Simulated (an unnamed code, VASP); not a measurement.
# LiBr (P6_3mc) in two plane-wave programs

One calculation is typed for both programs; each brings its own data sets. How far apart do they land? The cell is taken from a series of runs on this material, whose earlier steps may have relaxed, scaled, displaced or heated it; both programs get it as it stands.

Program: the unnamed code. Level of theory: plane waves, with VASP 6.6.1 beside it; HSE06. Results are calculated unless marked as measured.

## Step 1: Starting point

Symmetry: P6_3mc, No. 186, hexagonal system. The conventional cell has a = 4.134 Å, b = 4.134 Å, c = 6.622 Å, α = 90.00°, β = 90.00°, γ = 120.00°. Li has 4 Br at 2.51 to 2.52 Å nearest. Br has 4 Li at 2.51 to 2.52 Å nearest. Farther neighbours and most contacts between anions are not listed.

## Step 2: VASP: single point, HSE06

With cell and atoms fixed, the geometry can't cause a difference; cores, projectors, grids and the points listed under the comparison can.

Lines of VASP's logs that name or quote its potential files are left out.

The run reads the wave functions of an earlier VASP run, which isn't shown here.

Contents of INCAR:

```
SYSTEM = LiBr
PREC = Accurate
ENCUT = 650
EDIFF = 1E-06
NELM = 100
ISMEAR = -1
SIGMA = 0.01
LREAL = .FALSE.
ALGO = Normal
LHFCALC = .TRUE.
AEXX = 0.25
GGA = PE
HFSCREEN = 0.208
LASPH = .TRUE.
NBANDS = 16
PRECFOCK = Fast
LORBIT = 11
LWAVE = .FALSE.
LCHARG = .FALSE.
KPAR = 8
ISIF = 2
```

Contents of POSCAR:

```
LiBr
1.0
    4.1335506120      0.0000000000      0.0000000000
   -2.0667753060      3.5797598378      0.0000000000
    0.0000000000      0.0000000000      6.6224902825
Li Br
2 2
Direct
    0.6666666667      0.3333333333      0.8778183870
    0.3333333333      0.6666666667      0.3778183870
    0.6666666667      0.3333333333      0.4971796130
    0.3333333333      0.6666666667      0.9971796130
```

Contents of KPOINTS:

```
Automatic mesh
0
Gamma
5 5 3
0 0 0
```

PAW data sets: Li_sv and Br (PBE family, release 64).

On the command line:

```bash
> mpirun -np 8 vasp_std
```

Numbers of over 12 decimals in the logs are rounded to 6 here.

The log of the run:

```text
[banner, memory and clock lines left out]
running    8 mpi-ranks, on    1 nodes
 distrk:  each k-point on    1 cores,    8 groups
 distr:  one band on    1 cores,    1 groups

 POSCAR found type information on POSCAR LiBr
 POSCAR found :  2 types and       4 ions
|                                                                             |
|           W    W    AA    RRRRR   N    N  II  N    N   GGGG   !!!           |
|           W    W   A  A   R    R  NN   N  II  NN   N  G    G  !!!           |
|           W    W  A    A  R    R  N N  N  II  N N  N  G       !!!           |
|           W WW W  AAAAAA  RRRRR   N  N N  II  N  N N  G  GGG   !            |
|           WW  WW  A    A  R   R   N   NN  II  N   NN  G    G                |
|           W    W  A    A  R    R  N    N  II  N    N   GGGG   !!!           |
|                                                                             |
|     For optimal performance we recommend to set                             |
|       NCORE = 2 up to number-of-cores-per-socket                            |
|     NCORE specifies how many cores store one orbital (NPAR=cpu/NCORE).      |
|     This setting can greatly improve the performance of VASP for DFT.       |
|     The default, NCORE=1 might be grossly inefficient on modern             |
|     multi-core architectures or massively parallel machines. Do your        |
|     Unfortunately you need to use the default for GW and RPA                |
|     calculations (for HF NCORE is supported but not extensively tested      |
|     yet).                                                                   |
|                                                                             |

 LDA part: xc-table for (Slater+PW92), standard interpolation
 found WAVECAR, reading the header
 POSCAR, INCAR and KPOINTS ok, starting setup
 FFT: planning ... GRIDC
 FFT: planning ... GRID_SOFT
 FFT: planning ... GRID
 reading WAVECAR
 the WAVECAR file was read successfully
 initial charge from wavefunction
 entering main loop
       N       E                     dE             d eps       ncg     rms          rms(c)
DAV:   1    -0.153057424917E+02   -0.15306E+02   -0.25154E-01   320   0.481E+00    0.626E-01
DAV:   2    -0.153083876397E+02   -0.26451E-02   -0.10945E-02   480   0.807E-01    0.380E-01
DAV:   3    -0.153079591595E+02    0.42848E-03   -0.25497E-04   504   0.141E-01    0.227E-01
DAV:   4    -0.153078110327E+02    0.14813E-03   -0.10248E-04   464   0.638E-02    0.136E-01
DAV:   5    -0.153077744808E+02    0.36552E-04   -0.45584E-05   544   0.424E-02    0.815E-02
DAV:   6    -0.153077664975E+02    0.79833E-05   -0.93016E-06   512   0.218E-02    0.477E-02
DAV:   7    -0.153077653614E+02    0.11361E-05   -0.25918E-06   392   0.135E-02    0.277E-02
DAV:   8    -0.153077657815E+02   -0.42012E-06   -0.13036E-06   328   0.104E-02
   1 F= -.15307766E+02 E0= -.15307766E+02  d E =-.145474E-16
```

OUTCAR, selected parts (step 2):

```text
ion  position               nearest neighbor table
   1  0.667  0.333  0.878-   4 2.51   4 2.51   4 2.51   3 2.52
   2  0.333  0.667  0.378-   3 2.51   3 2.51   3 2.51   4 2.52
   3  0.667  0.333  0.497-   2 2.51   2 2.51   2 2.51   1 2.52
   4  0.333  0.667  0.997-   1 2.51   1 2.51   1 2.51   2 2.52

  LATTYP: Found a hexagonal cell.
 ALAT       =     4.1335506120
 C/A-ratio  =     1.6021311710

 Subroutine GETGRP returns: Found 12 space group operations
 (whereof  6 operations were pure point group operations)

The static configuration has the point symmetry C_3v.
 The point group associated with its full space group is C_6v.

 Found     10 irreducible k-points:

   k-points           NKPTS =     10   k-points in BZ     NKDIM =     75   number of bands    NBANDS=     16

   dimension x,y,z NGX =    36 NGY =   36 NGZ =   56
   dimension x,y,z NGXF=    72 NGYF=   72 NGZF=  112

   ENCUT  =  650.0 eV  47.77 Ry    6.91 a.u.   8.59  8.59 13.77*2*pi/ulx,y,z

   NELECT =      20.0000    total number of electrons

 k-points in reciprocal lattice and weights: Automatic mesh
   0.00000000  0.00000000  0.00000000       0.013
   0.20000000 -0.00000000  0.00000000       0.080
   0.40000000 -0.00000000  0.00000000       0.080
   0.20000000  0.20000000  0.00000000       0.080
   0.40000000  0.20000000  0.00000000       0.080
   0.00000000  0.00000000  0.33333333       0.027
   0.20000000 -0.00000000  0.33333333       0.160
   0.40000000 -0.00000000  0.33333333       0.160
   0.20000000  0.20000000  0.33333333       0.160
   0.40000000  0.20000000  0.33333333       0.160

  exchange ACFDT corr.  =         0.00000000  see jH, gK, PRB 81, 115126

 average (electrostatic) potential at core
       1 -58.3002       2 -58.3001       3 -60.9530       4 -60.9530

 E-fermi :  -1.6102

 k-point     1 :       0.0000    0.0000    0.0000
  band No.  band energies     occupation
    ...
      6      -2.4262      2.00000
      7      -2.4262      2.00000
      8      -2.0368      2.00000
      9      -2.0368      2.00000
     10      -1.9519      2.00000
     11       4.2419      0.00000
     12       6.2433      0.00000
     13       8.0031      0.00000
     14       8.0031      0.00000
     15       8.5139      0.00000
    ...

 k-point     2 :       0.2000   -0.0000    0.0000
  band No.  band energies     occupation
    ...
      6      -3.0586      2.00000
      7      -2.6994      2.00000
      8      -2.6624      2.00000
      9      -2.1427      2.00000
     10      -2.0982      2.00000
     11       5.1349      0.00000
     12       6.9096      0.00000
     13       7.8796      0.00000
     14       8.2003      0.00000
     15       8.5026      0.00000
    ...

 k-point     3 :       0.4000   -0.0000    0.0000
  band No.  band energies     occupation
    ...
      6      -3.5192      2.00000
      7      -3.4804      2.00000
      8      -2.9806      2.00000
      9      -2.5113      2.00000
     10      -2.3327      2.00000
     11       5.9702      0.00000
     12       6.4038      0.00000
     13       7.1364      0.00000
     14       8.4233      0.00000
     15       8.8898      0.00000
    ...

  Total        0.2836394      0.2836394      0.3069798      0.0000000      0.0000000      0.0000000
  in kB        4.6374431      4.6374431      5.0190538      0.0000000      0.0000000      0.0000000
  external PRESSURE =       4.7646466 kB  Pullay stress =       0.0000000 kB

  energy-cutoff  :      650.00
  volume of cell :       97.99
      direct lattice vectors                 reciprocal lattice vectors
     4.133550612  0.000000000  0.000000000     0.241922767  0.139674174  0.000000000
    -2.066775306  3.579759838  0.000000000     0.000000000  0.279348349  0.000000000
     0.000000000  0.000000000  6.622490283     0.000000000  0.000000000  0.151000599

 POSITION                                       TOTAL-FORCE (eV/Angst)
 -----------------------------------------------------------------------------------
      2.06678      1.19325      5.81334        -0.000000     -0.000000     -0.002727
     -0.00000      2.38651      2.50210         0.000000      0.000000     -0.002727
      2.06678      1.19325      3.29257        -0.000000      0.000000      0.002727
     -0.00000      2.38651      6.60381         0.000000     -0.000000      0.002727
 -----------------------------------------------------------------------------------
    total drift:                                0.000000      0.000000      0.000061

  FREE ENERGIE OF THE ION-ELECTRON SYSTEM (eV)
  ---------------------------------------------------
  free  energy   TOTEN  =       -15.3077657815 eV

  energy  without entropy=      -15.3077657815  energy(sigma->0) =      -15.30776578

 total charge
# of ion       s       p       d       tot
------------------------------------------
    1        2.013   0.048   0.000   2.061
    2        2.013   0.048   0.000   2.061
    3        1.593   3.368   0.003   4.964
    4        1.593   3.368   0.003   4.964
--------------------------------------------------
tot          7.212   6.833   0.006  14.051

[... 3 further parts left out ...]
```

The run ends at a pressure of 0.48 GPa, with forces up to 0.0027 eV/Å.

(Part 1 of 2 ends here.)

[Lines on the potential files, build, host, timing and source positions are cut from VASP's logs without a mark.]

[Logs are printed without paths, hosts, clocks, repeated set-up lines and the standing remarks that a program may print on its own settings, such as how far it seeks lower states.]

[Hosts, paths, dates, database ids (printed as entryN), source tags and the programs' standing remarks are cut or masked in the printed files.]

[VASP runs that did not converge can be left out without a line of their own.]
